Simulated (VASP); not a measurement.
**Gd3Sn7: formation energy of a vacancy on the Sn site**

Aim: the formation energy and local structure of a vacancy on the Sn site in Gd3Sn7. The start is a cell from a database of measured crystal structures.

Program: VASP 6.6.1. Level of theory: PBE, 4f electrons in the core; plane waves and PAW (Gd_3, Sn), in the first sound run; inputs show where later runs differ. Results are calculated unless marked as measured.

Report form: the programs' logs are mostly left out.

### Step 1. The host crystal

It takes space group Cmmm (No. 65, orthorhombic). The conventional cell has a = 4.460 Å, b = 26.516 Å, c = 4.382 Å, α = 90.00°, β = 90.00°, γ = 90.00°. Nearest to Gd lie 8 Sn at 3.16 to 3.23 Å. Nearest to Gd lie 12 Sn at 3.13 to 3.40 Å. Nearest to Sn lie 4 Gd at 3.13 Å and 8 Sn at 3.36 to 3.38 Å. Nearest to Sn lie 6 Sn at 3.13 to 3.38 Å and 4 Gd at 3.16 to 3.40 Å. Nearest to Sn lie 6 Sn at 3.13 to 3.36 Å and 4 Gd at 3.23 to 3.34 Å. Nearest to Sn lie 4 Gd at 3.18 Å and 2 Sn at 3.27 Å. Farther neighbours are not listed.

Structure file:

```xyz
10
Lattice="2.2298 -13.2582 0.0000 2.2298 13.2582 0.0000 0.0000 0.0000 4.3823" Properties=species:S:1:pos:R:3 pbc="T T T"
Gd    2.2298    4.8525    0.0000
Gd    2.2298   -4.8525    0.0000
Gd    0.0000    0.0000    2.1911
Sn    2.2298    0.0000    0.0000
Sn    2.2298    2.5721    2.1911
Sn    2.2298   -2.5721    2.1911
Sn    2.2298   10.7391    0.0000
Sn    2.2298  -10.7391    0.0000
Sn    2.2298    7.8223    2.1911
Sn    2.2298   -7.8223    2.1911
```

### Step 2. The host at zero pressure

The later steps need the crystal at this functional's own lattice; a raised cutoff keeps the stress reliable while the cell changes.

INCAR reads:

```
SYSTEM = Gd3Sn7
PREC = Normal
ENCUT = 350
EDIFF = 1E-05
NELM = 120
ISMEAR = 1
SIGMA = 0.15
LREAL = Auto
ALGO = Fast
GGA = PE
NBANDS = 37
LASPH = .TRUE.
LORBIT = 11
LWAVE = .FALSE.
LCHARG = .FALSE.
KPAR = 4
IBRION = 2
NSW = 40
ISIF = 3
EDIFFG = -0.03
POTIM = 0.4
```

POSCAR reads:

```
Gd3Sn7
1.0
    2.2298500000    -13.2581500000      0.0000000000
    2.2298500000     13.2581500000      0.0000000000
    0.0000000000      0.0000000000      4.3823000000
Gd Sn
3 7
Direct
    0.3170000000      0.6830000000      0.0000000000
    0.6830000000      0.3170000000      0.0000000000
    0.0000000000      0.0000000000      0.5000000000
    0.5000000000      0.5000000000      0.0000000000
    0.4030000000      0.5970000000      0.5000000000
    0.5970000000      0.4030000000      0.5000000000
    0.0950000000      0.9050000000      0.0000000000
    0.9050000000      0.0950000000      0.0000000000
    0.2050000000      0.7950000000      0.5000000000
    0.7950000000      0.2050000000      0.5000000000
```

KPOINTS reads:

```
Automatic mesh
0
Gamma
4 4 4
0 0 0
```

The projector-augmented-wave data sets are Gd_3 and Sn (PBE family, release 64).

Command:

```
$ mpirun -np 4 vasp_std
```

Run time: 9.6 min. Hardware: 4 MPI ranks of AMD EPYC 7R43, shared host; peak memory 1.3 GiB; 38 min of CPU time.

The data set Gd_3 holds the 4f electrons frozen in the core, so no f bands or f moments appear. This run has no spin polarisation. Its electron count is odd, so without a moment it is a metal by construction. The k-mesh is coarse for a metal. The data set Sn keeps the semicore shell frozen, which is cheaper and a little less accurate. The run keeps the 8 symmetry operations of its start, so it cannot find a distortion of lower symmetry.

The steps of the relaxation:

| step | energy less that of the first step (eV) | largest force (eV/Å) | pressure (GPa) | volume (Å³) |
| --- | --- | --- | --- | --- |
| 1 | 0.0000 | 1.0756 | 2.01 | 259.11 |
| 2 | -0.2015 | 0.8160 | -0.66 | 269.00 |
| 3 | -0.2220 | 0.7079 | -1.72 | 273.74 |
| 4 | -0.3569 | 0.4248 | -0.87 | 269.42 |
| 5 | -0.4002 | 0.1315 | 0.08 | 265.62 |
| 6 | -0.4002 | 0.1340 | 0.11 | 265.46 |
| 7 | -0.4053 | 0.1163 | 0.03 | 265.93 |
| 8 | -0.4093 | 0.0702 | -0.26 | 267.10 |
| 9 | -0.4096 | 0.0723 | -0.22 | 266.86 |
| 10 | -0.4128 | 0.0768 | 0.10 | 265.23 |
| 11 | -0.4128 | 0.0788 | 0.18 | 264.86 |
| 12 | -0.4148 | 0.0478 | 0.01 | 265.38 |
| 13 | -0.4148 | 0.0483 | 0.01 | 265.38 |
| 14 | -0.4151 | 0.0201 | 0.00 | 265.50 |

| conventional cell, symmetrised | before | after | change |
| --- | --- | --- | --- |
| a (Å) | 4.460 | 4.464 | +0.1 % |
| b (Å) | 26.516 | 26.598 | +0.3 % |
| c (Å) | 4.382 | 4.472 | +2.0 % |
| volume (Å³/atom) | 25.91 | 26.55 | +2.5 % |

The atoms that moved most (Å, as changes of fractional coordinates times the final cell):

| atom | dx | dy | dz | length |
| --- | --- | --- | --- | --- |
| Sn10 | 0.000 | 0.177 | 0.000 | 0.177 |
| Sn9 | 0.000 | -0.177 | 0.000 | 0.177 |
| Gd1 | 0.000 | 0.152 | 0.000 | 0.152 |
| Gd2 | 0.000 | -0.152 | 0.000 | 0.152 |
| Sn7 | 0.000 | -0.042 | 0.000 | 0.042 |
| Sn8 | 0.000 | 0.042 | 0.000 | 0.042 |
| Sn6 | 0.000 | 0.010 | 0.000 | 0.010 |
| Sn5 | 0.000 | -0.010 | 0.000 | 0.010 |

Final coordinates:

```cif
data_structure
_symmetry_space_group_name_H-M 'P 1'
_symmetry_Int_Tables_number 1
_cell_length_a 13.4852
_cell_length_b 13.4852
_cell_length_c 4.4717
_cell_angle_alpha 90.000
_cell_angle_beta 90.000
_cell_angle_gamma 160.944
_cell_volume 265.50
loop_
_atom_site_label
_atom_site_type_symbol
_atom_site_fract_x
_atom_site_fract_y
_atom_site_fract_z
_atom_site_occupancy
Gd1 Gd 0.31128 0.68872 0.00000 1
Gd2 Gd 0.68872 0.31128 0.00000 1
Gd3 Gd 0.00000 0.00000 0.50000 1
Sn4 Sn 0.50000 0.50000 0.00000 1
Sn5 Sn 0.40338 0.59662 0.50000 1
Sn6 Sn 0.59662 0.40338 0.50000 1
Sn7 Sn 0.09659 0.90341 0.00000 1
Sn8 Sn 0.90341 0.09659 0.00000 1
Sn9 Sn 0.21165 0.78835 0.50000 1
Sn10 Sn 0.78835 0.21165 0.50000 1
```

Numbers from this step:

| Item | Value |
| --- | --- |
| electronic cycles | 97 |
| electrons | 55 |
| free energy (TOTEN) | -46.24 eV |
| energy at zero smearing | -46.24 eV |
| Fermi energy | 5.141 eV |
| labelled metallic, from the levels on this mesh | yes |

The run ended after 14 ionic steps, 0.415 eV below its first step, once forces and stress met EDIFFG = -0.03.

### Step 3. The perfect supercell

System of this step: Gd3Sn7. The structure is orthorhombic, space group Cmmm (No. 65). The conventional cell has a = 4.464 Å, b = 26.598 Å, c = 4.472 Å, α = 90.00°, β = 90.00°, γ = 90.00°. Gd has 10 Sn at 3.22 to 3.47 Å nearest. Nearest to Gd lie 12 Sn at 3.16 to 3.41 Å. Nearest to Sn lie 4 Gd at 3.16 Å and 8 Sn at 3.40 to 3.41 Å. Nearest to Sn lie 6 Sn at 3.16 to 3.41 Å and 4 Gd at 3.32 to 3.40 Å. Sn has 6 Sn at 3.16 to 3.40 Å and 4 Gd at 3.31 to 3.41 Å nearest. Sn has 2 Sn at 3.02 Å and 6 Gd at 3.22 to 3.47 Å nearest. Farther neighbours are not listed.

The same cell, mesh and cutoff without the defect give the energy to subtract and, in a gapped host, the band edges to count from, so that most errors cancel.

INCAR reads:

```
SYSTEM = Gd3Sn7
PREC = Normal
ENCUT = 300
EDIFF = 1E-05
NELM = 120
ISMEAR = 1
SIGMA = 0.2
LREAL = Auto
ALGO = Fast
GGA = PE
NBANDS = 140
LASPH = .TRUE.
LORBIT = 11
LWAVE = .FALSE.
LCHARG = .FALSE.
KPAR = 4
```

POSCAR reads:

```
Gd3Sn7
1.0
    2.2322112169     13.2992095390      4.4716625042
    2.2322112169    -13.2992095390      4.4716625042
    8.9288448676      0.0000000000      0.0000000000
Gd Sn
12 28
Direct
    0.1887224026      0.8112775974      0.2500000000
    0.1887224026      0.8112775974      0.7500000000
    0.6887224026      0.3112775974      0.5000000000
    0.6887224026      0.3112775974      0.0000000000
    0.8112775974      0.1887224026      0.2500000000
    0.8112775974      0.1887224026      0.7500000000
    0.3112775974      0.6887224026      0.5000000000
    0.3112775974      0.6887224026      0.0000000000
    0.2500000000      0.2500000000      0.8750000000
    0.2500000000      0.2500000000      0.3750000000
    0.7500000000      0.7500000000      0.1250000000
    0.7500000000      0.7500000000      0.6250000000
    0.0000000000      0.0000000000      0.2500000000
    0.0000000000      0.0000000000      0.7500000000
    0.5000000000      0.5000000000      0.5000000000
    0.5000000000      0.5000000000      0.0000000000
    0.3466247088      0.1533752912      0.1250000000
    0.3466247088      0.1533752912      0.6250000000
    0.8466247088      0.6533752912      0.3750000000
    0.8466247088      0.6533752912      0.8750000000
    0.1533752912      0.3466247088      0.1250000000
    0.1533752912      0.3466247088      0.6250000000
    0.6533752912      0.8466247088      0.3750000000
    0.6533752912      0.8466247088      0.8750000000
    0.4034060615      0.5965939385      0.2500000000
    0.4034060615      0.5965939385      0.7500000000
    0.9034060615      0.0965939385      0.5000000000
    0.9034060615      0.0965939385      0.0000000000
    0.5965939385      0.4034060615      0.2500000000
    0.5965939385      0.4034060615      0.7500000000
    0.0965939385      0.9034060615      0.5000000000
    0.0965939385      0.9034060615      0.0000000000
    0.5383514409      0.9616485591      0.1250000000
    0.5383514409      0.9616485591      0.6250000000
    0.0383514409      0.4616485591      0.3750000000
    0.0383514409      0.4616485591      0.8750000000
    0.9616485591      0.5383514409      0.1250000000
    0.9616485591      0.5383514409      0.6250000000
    0.4616485591      0.0383514409      0.3750000000
    0.4616485591      0.0383514409      0.8750000000
```

KPOINTS reads:

```
Automatic mesh
0
Gamma
3 3 3
0 0 0
```

Command:

```
$ mpirun -np 4 vasp_std
```

It took 5.7 min on 4 MPI ranks; peak memory 2.4 GiB; 23 min of CPU time.

This step gave:

```
electronic cycles       : 14
electrons               : 220
free energy (TOTEN)     : -184.8627 eV
energy at zero smearing : -184.8631 eV
Fermi energy            : 5.194 eV
```

The host is treated as a metal, as its relaxation found a gap under 0.3 eV or none, and only the neutral defect is run.

### Step 4. Reference Sn

This step: PBE; plane waves and PAW (Sn) (VASP 6.6.1).

System of this step: Sn. The structure is tetragonal, space group I4_1/amd (No. 141). The conventional cell has a = 5.820 Å, b = 5.820 Å, c = 3.178 Å, α = 90.00°, β = 90.00°, γ = 90.00°. Sn has 6 Sn at 3.02 to 3.18 Å nearest.

The reference for Sn is its crystal, relaxed at the cutoff of the large cell.

INCAR reads:

```
SYSTEM = Sn
PREC = Normal
ENCUT = 300
EDIFF = 1E-05
NELM = 120
ISMEAR = 1
SIGMA = 0.1
LREAL = Auto
ALGO = Fast
GGA = PE
NBANDS = 10
LORBIT = 11
LWAVE = .FALSE.
LCHARG = .FALSE.
KPAR = 4
LASPH = .TRUE.
IBRION = 2
NSW = 25
ISIF = 3
EDIFFG = -0.02
POTIM = 0.4
```

POSCAR reads:

```
Sn
1.0
   -2.9100000000      2.9100000000      1.5888600000
    2.9100000000     -2.9100000000      1.5888600000
    2.9100000000      2.9100000000     -1.5888600000
Sn
2
Direct
    0.0000000000      0.0000000000      0.0000000000
    0.2500000000      0.7500000000      0.5000000000
```

KPOINTS reads:

```
Automatic mesh
0
Gamma
10 10 10
0 0 0
```

PAW data sets: Sn (PBE family, release 64).

Command:

```
$ mpirun -np 4 vasp_std
```

Elapsed: 27 s, on 4 MPI ranks; peak memory 0.46 GiB.

The run keeps the 16 symmetry operations of its start, so it cannot find a distortion of lower symmetry.

The steps of the relaxation:

| step | energy less that of the first step (eV) | largest force (eV/Å) | pressure (GPa) | volume (Å³) |
| --- | --- | --- | --- | --- |
| 1 | 0.0000 | 0.0000 | 2.92 | 53.82 |
| 2 | -0.0259 | 0.0000 | -0.13 | 56.93 |
| 3 | -0.0259 | 0.0000 | -0.08 | 56.82 |
| 4 | -0.0259 | 0.0000 | -0.07 | 56.76 |
| 5 | -0.0258 | 0.0000 | 0.09 | 56.59 |
| 6 | -0.0259 | 0.0000 | 0.01 | 56.70 |
| 7 | -0.0266 | 0.0000 | 0.02 | 56.68 |
| 8 | -0.0271 | 0.0000 | 0.07 | 56.64 |
| 9 | -0.0274 | 0.0000 | 0.05 | 56.66 |

| conventional cell, symmetrised | before | after | change |
| --- | --- | --- | --- |
| a (Å) | 5.820 | 5.958 | +2.4 % |
| b (Å) | 5.820 | 5.958 | +2.4 % |
| c (Å) | 3.178 | 3.192 | +0.5 % |
| volume (Å³/atom) | 26.91 | 28.33 | +5.3 % |

The relaxed structure:

```xyz
2
Lattice="-2.9789 2.9789 1.5962 2.9789 -2.9789 1.5962 2.9789 2.9789 -1.5962" Properties=species:S:1:pos:R:3 pbc="T T T"
Sn    0.0000    0.0000    0.0000
Sn    2.9789    0.0000    0.7981
```

This step gave:

* electronic cycles: 40
* electrons: 8
* free energy (TOTEN): -7.592 eV
* energy at zero smearing: -7.592 eV
* Fermi energy: 4.894 eV

The run ended after 9 ionic steps, 0.027 eV below its first step, once forces and stress met EDIFFG = -0.02.

Energy at zero smearing: -7.59248 eV.

### Step 5. Reference Gd

This step: PBE, 4f electrons in the core; plane waves and PAW (Gd_3) (VASP 6.6.1).

System of this step: Gd. The structure is hexagonal, space group P6_3/mmc (No. 194). The conventional cell has a = 3.640 Å, b = 3.640 Å, c = 5.780 Å, α = 90.00°, β = 90.00°, γ = 120.00°. Gd has 12 Gd at 3.57 to 3.64 Å nearest.

Gd is not exchanged here; its energy serves the host's formation enthalpy.

INCAR: that of step 4 with these lines changed.

```diff
@@ -1,2 +1,2 @@
-SYSTEM = Sn
+SYSTEM = Gd
 PREC = Normal
@@ -10,3 +10,4 @@
 GGA = PE
-NBANDS = 10
+NBANDS = 15
+LASPH = .TRUE.
 LORBIT = 11
@@ -15,3 +16,2 @@
 KPAR = 4
-LASPH = .TRUE.
 IBRION = 2
```

POSCAR reads:

```
Gd
1.0
    3.6400000000      0.0000000000      0.0000000000
   -1.8200000000      3.1523324698      0.0000000000
    0.0000000000      0.0000000000      5.7803200000
Gd
2
Direct
    0.0000000000      0.0000000000      0.0000000000
    0.3333333333      0.6666666667      0.5000000000
```

KPOINTS reads:

```
Automatic mesh
0
Gamma
8 8 5
0 0 0
```

The projector-augmented-wave data sets are Gd_3 (PBE family, release 64).

Command:

```
$ mpirun -np 4 vasp_std
```

Elapsed: 6.8 s, on 4 MPI ranks; peak memory 0.37 GiB; 24 s of CPU time.

The run keeps the 24 symmetry operations of its start, so it cannot find a distortion of lower symmetry.

Relaxation path:

| step | energy less that of the first step (eV) | largest force (eV/Å) | pressure (GPa) | volume (Å³) |
| --- | --- | --- | --- | --- |
| 1 | 0.0000 | 0.0000 | -0.51 | 66.33 |
| 2 | -0.0013 | 0.0000 | 0.02 | 65.52 |

| conventional cell, symmetrised | before | after | change |
| --- | --- | --- | --- |
| a (Å) | 3.640 | 3.626 | -0.4 % |
| b (Å) | 3.640 | 3.626 | -0.4 % |
| c (Å) | 5.780 | 5.754 | -0.5 % |
| volume (Å³/atom) | 33.16 | 32.76 | -1.2 % |

Final coordinates:

```cif
data_structure
_symmetry_space_group_name_H-M 'P 1'
_symmetry_Int_Tables_number 1
_cell_length_a 3.6261
_cell_length_b 3.6261
_cell_length_c 5.7543
_cell_angle_alpha 90.000
_cell_angle_beta 90.000
_cell_angle_gamma 120.000
_cell_volume 65.52
loop_
_atom_site_label
_atom_site_type_symbol
_atom_site_fract_x
_atom_site_fract_y
_atom_site_fract_z
_atom_site_occupancy
Gd1 Gd 0.00000 0.00000 0.00000 1
Gd2 Gd 0.33333 0.66667 0.50000 1
```

Numbers from this step:

```
electronic cycles       : 19
electrons               : 18
free energy (TOTEN)     : -9.156 eV
energy at zero smearing : -9.155 eV
Fermi energy            : 3.238 eV
```

The run ended after 2 ionic steps, 0.001 eV below its first step, once forces and stress met EDIFFG = -0.02.

Energy at zero smearing: -9.15498 eV.

(Part 1 of 2 ends here.)

[Lines on the potential files, build, host, timing and source positions are cut from VASP's logs without a mark.]

[Logs are printed without paths, hosts, clocks, repeated set-up lines and the standing remarks that a program may print on its own settings, such as how far it seeks lower states.]

[Hosts, paths, dates, database ids (printed as entryN), source tags and the programs' standing remarks are cut or masked in the printed files.]

[In band tables of VASP the shares of atoms and orbitals are scaled to a sum of 1 inside the atoms' spheres.]

[Runs that stopped without an error message from VASP are left out.]
